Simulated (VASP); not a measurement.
**Input and output of a VASP r²SCAN single-point calculation on CsH$_{3}$O$_{2}$ (database structure)**

INCAR

```
EDIFF = 1E-7
LREAL = .FALSE.
SIGMA = 0.01
NELM = 120
NSW = 0
NBANDS = 21
ISIF = 2
PREC = Accurate
ENCUT = 520
IBRION = -1
ALGO = Normal
LCHARG = .FALSE.
ISMEAR = 0
LWAVE = .FALSE.
LASPH = .TRUE.
METAGGA = R2SCAN
```

KPOINTS

```
KPOINTS created by Atomic Simulation Environment
0
Gamma
6 6 6
0 0 0
```

KPOINTS_OPT

```
special points
10
Reciprocal
0.0000000000 0.0000000000 0.0000000000 1
0.0000000000 0.5000000000 0.5000000000 1
0.0000000000 0.6748385700 0.3251614300 1
0.0000000000 0.3251614300 -0.3251614300 1
0.5000000000 0.0000000000 0.0000000000 1
0.5000000000 0.3251614300 -0.3251614300 1
0.5000000000 0.6748385700 0.3251614300 1
0.5000000000 0.5000000000 0.5000000000 1
0.0000000000 0.5000000000 0.0000000000 1
-0.0052080000 0.0000000000 0.0000000000 1
```

POSCAR

```
Cs H  O
 1.0000000000000000
     4.2417145616108893    0.0000000000000000    0.0000000000000000
     0.0000000000000000    2.2275761706847810    4.0626092285391406
     0.0000000000000000   -2.2275761706847810    4.0626092285391406
 Cs  H   O
   1   3   2
Cartesian
  0.0000000000000000  0.0000000000000000  7.9738529241101039
  2.1208572808054447 -0.0000000000000001  4.5597089643206363
  2.1208572808054447 -0.8359840760191847  2.1304582563120227
  2.1208572808054447  0.8359840760191846  2.1304582563120227
  2.1208572808054447  0.0000000000000001  5.5286088175437964
  2.1208572808054447  0.0000000000000000  2.7127530392540828
```

VASP ran with the recommended PBE PAW datasets (24 valence electrons in the cell).

Command

```
mpirun -np 1 vasp_std
```

From OUTCAR

```
k-points           NKPTS =     52   k-points in BZ     NKDIM =     52   number of bands    NBANDS=     21

   NELECT =      24.0000    total number of electrons

   dimension x,y,z NGX =    32 NGY =   36 NGZ =   36
   dimension x,y,z NGXF=    64 NGYF=   72 NGZF=   72

  energy-cutoff  :      520.00
  volume of cell :       76.77
      direct lattice vectors                 reciprocal lattice vectors
     4.241714562  0.000000000  0.000000000     0.235753723  0.000000000  0.000000000
     0.000000000  2.227576171  4.062609229     0.000000000  0.224459216  0.123073614
     0.000000000 -2.227576171  4.062609229     0.000000000 -0.224459216  0.123073614

 k-points in reciprocal lattice and weights: KPOINTS created by Atomic Simulation Env
   0.00000000  0.00000000  0.00000000       0.005
   0.16666667  0.00000000  0.00000000       0.009
   0.33333333  0.00000000  0.00000000       0.009
   0.50000000  0.00000000  0.00000000       0.005
   0.00000000  0.16666667  0.00000000       0.019
   0.16666667  0.16666667  0.00000000       0.037
   0.33333333  0.16666667  0.00000000       0.037
   0.50000000  0.16666667  0.00000000       0.019
   ...

 E-fermi :  -0.4511

 k-point     1 :       0.0000    0.0000    0.0000
  band No.  band energies     occupation
      1     -21.1915      2.00000
      2     -20.1795      2.00000
      3     -18.0435      2.00000
      4      -7.9163      2.00000
      5      -7.3051      2.00000
      6      -7.2994      2.00000
      7      -7.0562      2.00000
      8      -5.9986      2.00000
      9      -2.6682      2.00000
     10      -1.9106      2.00000
     11      -0.9740      2.00000
     12      -0.5052      2.00000
     13       4.4697      0.00000
     14       4.8764      0.00000
     15       7.4414      0.00000
     16       7.9835      0.00000
     17       9.4476      0.00000
     18       9.6266      0.00000
     19      11.8982      0.00000
     20      12.8574      0.00000
     21      12.9105      0.00000

 k-point     2 :       0.1667    0.0000    0.0000
  band No.  band energies     occupation
      1     -21.1394      2.00000
      2     -20.2248      2.00000
      3     -18.0451      2.00000
      4      -7.8829      2.00000
      5      -7.4118      2.00000
      6      -7.2584      2.00000
      7      -7.0632      2.00000
      8      -5.9961      2.00000
      9      -2.7162      2.00000
     10      -2.0966      2.00000
     11      -1.0088      2.00000
     12      -0.5861      2.00000
     13       4.9237      0.00000
     14       5.4814      0.00000
     15       7.2615      0.00000
     16       7.7669      0.00000
     17       8.9354      0.00000
     18       9.0372      0.00000
     19      12.2147      0.00000
     20      13.0148      0.00000
     21      13.6137      0.00000

 k-point     3 :       0.3333    0.0000    0.0000
  band No.  band energies     occupation
      1     -21.0132      2.00000
      2     -20.3374      2.00000
      3     -18.0483      2.00000
      4      -7.8111      2.00000
      5      -7.6117      2.00000
      6      -7.1722      2.00000
      7      -7.0816      2.00000
      8      -5.9940      2.00000
      9      -2.8155      2.00000
     10      -2.4300      2.00000
     11      -1.0792      2.00000
     12      -0.7246      2.00000
     13       5.8383      0.00000
     14       6.9173      0.00000
     15       6.9434      0.00000
     16       7.3859      0.00000
     17       8.2967      0.00000
     18       8.3509      0.00000
     19      12.0801      0.00000
     20      12.9551      0.00000
     21      13.7706      0.00000

 k-point     4 :       0.5000    0.0000    0.0000
  band No.  band energies     occupation
      1     -20.9291      2.00000
      2     -20.4148      2.00000
      3     -18.0500      2.00000
      4      -7.7722      2.00000
      5      -7.7058      2.00000
      6      -7.1263      2.00000
      7      -7.0936      2.00000
      8      -5.9948      2.00000
      9      -2.8665      2.00000
     10      -2.5815      2.00000
     11      -1.1150      2.00000
     12      -0.7868      2.00000
     13       6.3658      0.00000
     14       6.8156      0.00000
     15       7.2149      0.00000
     16       7.4963      0.00000
     17       8.0220      0.00000
     18       8.4773      0.00000
     19      12.1847      0.00000
     20      13.3967      0.00000
     21      13.5131      0.00000

 k-point     5 :       0.0000    0.1667    0.0000
  band No.  band energies     occupation
      1     -21.1335      2.00000
      2     -20.1686      2.00000
      3     -18.1526      2.00000
      4      -8.0767      2.00000
      5      -7.3393      2.00000
      6      -7.2649      2.00000
      7      -6.9820      2.00000
      8      -5.7608      2.00000
      9      -2.7956      2.00000
     10      -1.9400      2.00000
     11      -1.0976      2.00000
     12      -0.5876      2.00000
     13       5.0546      0.00000
     14       5.1994      0.00000
     15       7.2720      0.00000
     16       7.9943      0.00000
     17       9.1888      0.00000
     18       9.4594      0.00000
     19      11.4015      0.00000
     20      12.9040      0.00000
     21      13.1903      0.00000

 k-point     6 :       0.1667    0.1667    0.0000
  band No.  band energies     occupation
      1     -21.0882      2.00000
      2     -20.2041      2.00000
      3     -18.1539      2.00000
      4      -8.0454      2.00000
      5      -7.3855      2.00000
      6      -7.2922      2.00000
      7      -7.0170      2.00000
      8      -5.7775      2.00000
      9      -2.8345      2.00000
     10      -2.0658      2.00000
     11      -1.0682      2.00000
     12      -0.6707      2.00000
     13       5.3801      0.00000
     14       5.8035      0.00000
     15       7.2382      0.00000
     16       7.8191      0.00000
     17       8.7187      0.00000
     18       8.9044      0.00000
     19      12.2432      0.00000
     20      13.2230      0.00000
     21      13.5766      0.00000

 k-point     7 :       0.3333    0.1667    0.0000
  band No.  band energies     occupation
      1     -20.9823      2.00000
      2     -20.2902      2.00000
      3     -18.1565      2.00000
      4      -8.0159      2.00000
      5      -7.4900      2.00000
      6      -7.2629      2.00000
      7      -7.1094      2.00000
      8      -5.8140      2.00000
      9      -2.9070      2.00000
     10      -2.2804      2.00000
     11      -1.0429      2.00000
     12      -0.8235      2.00000
     13       6.1043      0.00000
     14       6.9102      0.00000
     15       7.1307      0.00000
     16       7.6193      0.00000
     17       8.1708      0.00000
     18       8.5814      0.00000
     19      12.4652      0.00000
     20      13.4549      0.00000
     21      13.7776      0.00000

 k-point     8 :       0.5000    0.1667    0.0000
  band No.  band energies     occupation
      1     -20.9166      2.00000
      2     -20.3460      2.00000
      3     -18.1577      2.00000
      4      -8.0331      2.00000
      5      -7.4711      2.00000
      6      -7.2837      2.00000
      7      -7.1519      2.00000
      8      -5.8341      2.00000
      9      -2.9387      2.00000
     10      -2.3791      2.00000
     11      -1.0391      2.00000
     12      -0.8954      2.00000
     13       6.6891      0.00000
     14       6.8045      0.00000
     15       7.0763      0.00000
     16       7.5553      0.00000
     17       7.9634      0.00000
     18       9.4915      0.00000
     19      12.1037      0.00000
     20      13.4634      0.00000
     21      14.0072      0.00000

 k-point     9 :       0.0000    0.3333    0.0000
  band No.  band energies     occupation
      1     -21.0130      2.00000
      2     -20.1301      2.00000
      3     -18.3921      2.00000
      4      -8.1952      2.00000
      5      -7.5519      2.00000
      6      -7.1821      2.00000
      7      -6.9079      2.00000
      8      -5.2207      2.00000
      9      -3.2066      2.00000
     10      -1.9808      2.00000
     11      -1.1065      2.00000
     12      -0.7812      2.00000
     13       5.4464      0.00000
     14       5.9685      0.00000
     15       7.4013      0.00000
     16       8.8586      0.00000
     17       9.0295      0.00000
     18       9.1926      0.00000
     19      10.6115      0.00000
     20      13.0462      0.00000
     21      13.3554      0.00000

 ...

  Total       -0.0530945      0.0063124      0.0348440      0.0000000      0.0000000      0.0000000
  in kB       -1.1080283      0.1317328      0.7271597      0.0000000      0.0000000      0.0000000
  external PRESSURE =      -0.0830453 kB  Pullay stress =       0.0000000 kB

 POSITION                                       TOTAL-FORCE (eV/Angst)
 -----------------------------------------------------------------------------------
      0.00000      0.00000      7.97385         0.000000     -0.000000     -0.000854
      2.12086      0.00000      4.55971         0.000000     -0.000000     -0.187690
      2.12086     -0.83598      2.13046         0.000000     -0.110068     -0.019221
      2.12086      0.83598      2.13046         0.000000      0.110068     -0.019221
      2.12086      0.00000      5.52861         0.000000     -0.000000      0.165082
      2.12086      0.00000      2.71275         0.000000     -0.000000      0.061903
 -----------------------------------------------------------------------------------
    total drift:                                0.000000      0.000000      0.000318

  FREE ENERGIE OF THE ION-ELECTRON SYSTEM (eV)
  ---------------------------------------------------
  free  energy   TOTEN  =       -55.1225774464 eV

  energy  without entropy=      -55.1225774464  energy(sigma->0) =      -55.12257745
```

| Property | Result |
| --- | --- |
| gap between bands v and c | 4.97 eV |
| least direct gap | 4.97 eV |
| pressure | 0.0 GPa |
| largest force | 0.19 eV/Å |

Band v is the last that the valence electrons fill when counted band by band, and c is the next.

The run took about 3.5 min on one core of a shared host (Intel Xeon Platinum 8488C) and held 0.27 GiB at most.
